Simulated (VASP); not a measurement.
# LaGa2 (P6/mmm) in VASP: notebook, part 2 of 3

VASP 6.6.1. Earlier steps stand in the parts before.

## 3. Single point, r2SCAN

This run uses another cell than the first one, of 22.49 Å³/atom.

Input file POSCAR:

```
LaGa2
1.0
    4.2055864695      0.0000000029      0.0000000000
   -2.1027932373      3.6421447190      0.0000000000
    0.0000000000      0.0000000000      4.4045783400
La Ga
1 2
Direct
    0.0000000000      0.0000000000      0.0000000000
    0.3333333333      0.6666666667      0.5000000000
    0.6666666667      0.3333333333      0.5000000000
```

Input file INCAR.step1:

```
SYSTEM = LaGa2
ALGO = Normal
EDIFF = 1E-4
ENCUT = 520
GGA = PE
ISMEAR = -1
LASPH = .True.
LCHARG = .False.
LREAL = .False.
LWAVE = .True.
NBANDS = 26
NELM = 60
PREC = Accurate
SIGMA = 0.1
```

Input file INCAR.step2:

```
SYSTEM = LaGa2
ALGO = Normal
EDIFF = 1E-7
ENCUT = 520
ISIF = 2
ISMEAR = -1
ISTART = 1
LASPH = .True.
LCHARG = .False.
LMIXTAU = .True.
LREAL = .False.
LWAVE = .False.
METAGGA = R2SCAN
NBANDS = 26
NELM = 60
PREC = Accurate
SIGMA = 0.1
```

Input file KPOINTS:

```
k-points
0
Gamma
  9 9 8
  0 0 0
```

Potentials or basis: VASP PAW PBE potentials, release 64 (La, Ga_d).

Command:

```
cat potpaw_PBE.64/La/POTCAR potpaw_PBE.64/Ga_d/POTCAR > POTCAR
cp INCAR.step1 INCAR
mpirun -np 1 vasp_std > vasp.out
cp INCAR.step2 INCAR
mpirun -np 1 vasp_std > vasp.out
```

OUTCAR:

```text
SYSTEM = LaGa2
   EDIFF = 1E-7
   ENCUT = 520
   ISIF = 2
   ISMEAR = -1
   ISTART = 1
   LASPH = .True.
   LREAL = .False.
   METAGGA = R2SCAN
   NELM = 60
   PREC = Accurate

 ion  position               nearest neighbor table
   1  0.000  0.000  0.000-   2 3.28   3 3.28   2 3.28   3 3.28   3 3.28   3 3.28   2 3.28   2 3.28
                             3 3.28   3 3.28   2 3.28   2 3.28
   2  0.333  0.667  0.500-   3 2.43   3 2.43   3 2.43   1 3.28   1 3.28   1 3.28   1 3.28   1 3.28
                             1 3.28
   3  0.667  0.333  0.500-   2 2.43   2 2.43   2 2.43   1 3.28   1 3.28   1 3.28   1 3.28   1 3.28
                             1 3.28

  LATTYP: Found a hexagonal cell.
 ALAT       =     4.2055864695
 C/A-ratio  =     1.0473160811

  Lattice vectors:

 A1 = (   4.2055864695,   0.0000000029,   0.0000000000)
 A2 = (  -2.1027932373,   3.6421447190,   0.0000000000)
 A3 = (   0.0000000000,   0.0000000000,   4.4045783400)

Analysis of symmetry for initial positions (statically):
=====================================================================
 Subroutine PRICEL returns:
 Original cell was already a primitive cell.

 Routine SETGRP: Setting up the symmetry group for a
 hexagonal supercell.

 Subroutine GETGRP returns: Found 24 space group operations
 (whereof 24 operations were pure point group operations)
 out of a pool of 24 trial point group operations.

The static configuration has the point symmetry D_6h.

Analysis of symmetry for dynamics (positions and initial velocities):
=====================================================================
 Subroutine PRICEL returns:
 Original cell was already a primitive cell.

 Routine SETGRP: Setting up the symmetry group for a
 hexagonal supercell.

 Subroutine GETGRP returns: Found 24 space group operations
 (whereof 24 operations were pure point group operations)
 out of a pool of 24 trial point group operations.

The dynamic configuration has the point symmetry D_6h.

 Subroutine INISYM returns: Found 24 space group operations
 (whereof 24 operations are pure point group operations),
 and found     1 'primitive' translations

----------------------------------------------------------------------------------------

                                     Primitive cell

  volume of cell :      67.4665

  direct lattice vectors                    reciprocal lattice vectors
     4.205586470  0.000000003  0.000000000     0.237778965  0.137281750  0.000000000
    -2.102793237  3.642144719  0.000000000    -0.000000000  0.274563499  0.000000000
     0.000000000  0.000000000  4.404578340     0.000000000  0.000000000  0.227036489

  length of vectors
     4.205586470  4.205586470  4.404578340     0.274563499  0.274563499  0.227036489

  position of ions in fractional coordinates (direct lattice)
     0.000000000  0.000000000  0.000000000
     0.333333333  0.666666667  0.500000000
     0.666666667  0.333333333  0.500000000

  ion indices of the primitive-cell ions
   primitive index   ion index
                 1           1
                 2           2
                 3           3

----------------------------------------------------------------------------------------

 KPOINTS: k-points

Automatic generation of k-mesh.
 Grid dimensions read from file:
 generate k-points for:    9    9    8

 Generating k-lattice:

  Cartesian coordinates                     Fractional coordinates (reciprocal lattice)
     0.026419885  0.015253528  0.000000000     0.111111111  0.000000000  0.000000000
    -0.000000000  0.030507055  0.000000000     0.000000000  0.111111111  0.000000000
     0.000000000  0.000000000  0.028379561     0.000000000  0.000000000  0.125000000

  Length of vectors
     0.030507055  0.030507055  0.028379561

  Shift w.r.t. Gamma in fractional coordinates (k-lattice)
     0.000000000  0.000000000  0.000000000

 Subroutine IBZKPT returns following result:
 ===========================================

 Found     60 irreducible k-points:

 Following reciprocal coordinates:
            Coordinates               Weight
  0.000000  0.000000  0.000000      1.000000
  0.111111 -0.000000  0.000000      6.000000
  0.222222 -0.000000  0.000000      6.000000
  0.333333 -0.000000  0.000000      6.000000
  0.444444 -0.000000  0.000000      6.000000
  0.111111  0.111111  0.000000      6.000000
[... 16 lines left out ...]
  0.333333  0.222222  0.125000     24.000000
  0.333333  0.333333  0.125000      4.000000
 [... further k-points ...]
   k-points           NKPTS =     60   k-points in BZ     NKDIM =     60   number of bands    NBANDS=     26
   number of dos      NEDOS =    301   number of ions     NIONS =      3
   total plane-waves  NPLWV =  36864
   dimension x,y,z NGX =    32 NGY =   32 NGZ =   36
   dimension x,y,z NGXF=    64 NGYF=   64 NGZF=   72
   ions per type =               1   2
   NGX,Y,Z   is equivalent  to a cutoff of  12.65, 12.65, 13.59 a.u.
   NGXF,Y,Z  is equivalent  to a cutoff of  25.30, 25.30, 27.18 a.u.
 SYSTEM =  LaGa2
   PREC   = accura    normal or accurate (medium, high low for compatibility)
   ISTART =      1    job   : 0-new  1-cont  2-samecut
   ICHARG =      0    charge: 1-file 2-atom 10-const
   ISPIN  =      1    spin polarized calculation?
   LNONCOLLINEAR =      F non collinear calculations
   LSORBIT =      F    spin-orbit coupling
   LASPH  =      T    aspherical Exc in radial PAW
   ENCUT  =  520.0 eV  38.22 Ry    6.18 a.u.   7.82  7.82  8.19*2*pi/ulx,y,z
   NELM   =     60;   NELMIN=  2; NELMDL=  0     # of ELM steps
   EDIFF  = 0.1E-06   stopping-criterion for ELM
   LREAL  =      F    real-space projection
   EDIFFG = 0.1E-05   stopping-criterion for IOM
   NSW    =      0    number of steps for IOM
   IBRION =     -1    ionic relax: 0-MD 1-quasi-New 2-CG
   NFREE  =      0    steps in history (QN), initial steepest desc. (CG)
   ISIF   =      2    stress and relaxation
   ISYM   =      2    0-nonsym 1-usesym 2-fastsym
   POTIM  = 0.5000    time-step for ionic-motion
   TEBEG  =    0.0;   TEEND  =   0.0 temperature during run
   PSTRESS=    0.0 pullay stress
   NELECT =      37.0000    total number of electrons
   NUPDOWN=      -1.0000    fix difference up-down
   EMIN   =  10.00;   EMAX   =-10.00  energy-range for DOS
   EFERMI =   0.00;   METHOD = LEGACY
   ISMEAR =    -1;   SIGMA  =   0.10  broadening in eV -4-tet -1-fermi 0-gaus
   EFERMI_NEDOS =   21; number of points for ismear=-14 and -15
   IALGO  =     38    algorithm
   IMIX   =      4    mixing-type and parameters
     AMIX     =   0.40;   BMIX     =  1.00
     AMIX_MAG =   1.60;   BMIX_MAG =  1.00
  volume/ion in A,a.u.               =      22.49       151.76
  Fermi-wavevector in a.u.,A,eV,Ry     =   1.340024  2.532279 24.431511  1.795665
  Thomas-Fermi vector in A             =   2.468370
   LORBIT       =      0    0 simple, 1 ext, 2 COOP (PROOUT), +10 PAW based schemes
   METAGGA = R2SCAN    functional components
   LHFCALC =     F    Hartree Fock is set to
   AEXX    =    0.0000 exact exchange contribution
   IVDW    =     0    specifies the selected vdW correction
   LEPSILON=     F    determine dielectric tensor
   LRPA    =     F    only Hartree local field effects (RPA)
 non-spin polarized calculation
  energy-cutoff  :      520.00
  volume of cell :       67.47
 maximum number of plane-waves:      1847
 NGX is ok and might be reduce to    32
   NGX = 15   NGY = 15   NGZ = 17

 number of electron      36.9999990 magnetization

 Free energy of the ion-electron system (eV)
  ---------------------------------------------------
  ext. energy  EPLUGINS =         0.00000000
  ---------------------------------------------------
  free energy    TOTEN  =       -55.06527816 eV

  energy without entropy =      -55.02077416  energy(sigma->0) =      -55.04302616

 E-fermi :   7.1475     XC(G=0): -11.5650

 val. band max:        7.1319903252   @ k =   0.2222   0.1111   0.3750
 cond. band min:       7.1828929629   @ k =   0.2222  -0.0000   0.0000
 fundamental gap:      0.0509026377
 Fermi energy:         7.1475026200

 k-point     1 :       0.0000    0.0000    0.0000
  band No.  band energies     occupation
      1     -26.4041      2.00000
      2      -9.7574      2.00000
      3      -9.5124      2.00000
      4      -9.5124      2.00000
      5      -7.8978      2.00000
      6      -7.8077      2.00000
[... 685 lines left out ...]
     25      10.0392      0.00000
     26      10.0718      0.00000

 [... further k-points ...]

------------------------ aborting loop because EDIFF is reached ----------------------------------------

  FORCE on cell =-STRESS in cart. coord.  units (eV):
  Direction    XX          YY          ZZ          XY          YZ          ZX
  --------------------------------------------------------------------------------------
  -------------------------------------------------------------------------------------
  Total        2.3523687      2.3523687      1.7597164     -0.0000000     -0.0000000      0.0000000
  in kB       55.8634652     55.8634652     41.7893071     -0.0000000     -0.0000000      0.0000000
  external PRESSURE =      51.1720792 kB  Pullay stress =       0.0000000 kB

 VOLUME and BASIS-vectors are now :
 -----------------------------------------------------------------------------
  energy-cutoff  :      520.00
  volume of cell :       67.47
      direct lattice vectors                 reciprocal lattice vectors
     4.205586470  0.000000003  0.000000000     0.237778965  0.137281750  0.000000000
    -2.102793237  3.642144719  0.000000000    -0.000000000  0.274563499  0.000000000
     0.000000000  0.000000000  4.404578340     0.000000000  0.000000000  0.227036489

 POSITION                                       TOTAL-FORCE (eV/Angst)
 -----------------------------------------------------------------------------------
      0.00000      0.00000      0.00000        -0.000000     -0.000000      0.000000
     -0.00000      2.42810      2.20229        -0.000000      0.000000     -0.000000
      2.10279      1.21405      2.20229         0.000000     -0.000000      0.000000
 -----------------------------------------------------------------------------------
    total drift:                               -0.000000     -0.000000      0.000000

  FREE ENERGIE OF THE ION-ELECTRON SYSTEM (eV)
  ---------------------------------------------------
  free  energy   TOTEN  =       -55.0652781636 eV

  energy  without entropy=      -55.0207741609  energy(sigma->0) =      -55.04302616
```

Wall time 12 min (1 thread of Intel Xeon 6975P-C (Granite Rapids), shared host); peak memory 0.28 GiB.

Results:

```yaml
Free_energy: -55.0653 eV
Pressure: 5.1 GPa
Band_gap_on_the_k_mesh: zero (an odd number of electrons rules out a gap without spin polarisation)
```

Stress tensor (GPa, compression positive):
```
5.59 0.00 0.00
0.00 5.59 0.00
0.00 0.00 4.18
```

Levels at points of the mesh, in eV from the Fermi level:
| k point | band 15 | band 16 | band 17 | band 18 | band 19 | band 20 | band 21 | band 22 | band 23 | band 24 |
| --- | --- | --- | --- | --- | --- | --- | --- | --- | --- | --- |
| (0.00, 0.00, 0.00) | -9.71 | -0.65 | -0.65 | -0.25 | -0.19 | 0.91 | 2.38 | 2.38 | 2.69 | 2.69 |
| (0.00, 0.00, 0.50) | -8.45 | -3.68 | 0.39 | 0.39 | 1.20 | 1.20 | 1.99 | 1.99 | 2.05 | 2.49 |

Caveat: the cell stands under pressure; the PAW data sets were made with another functional, which shifts forces and pressure a little; spin-orbit coupling is left out, which moves the levels of the heavy elements.

[end of part 2 of 3]

The gap in the log of VASP goes by the Fermi energy; the results here count the filled bands.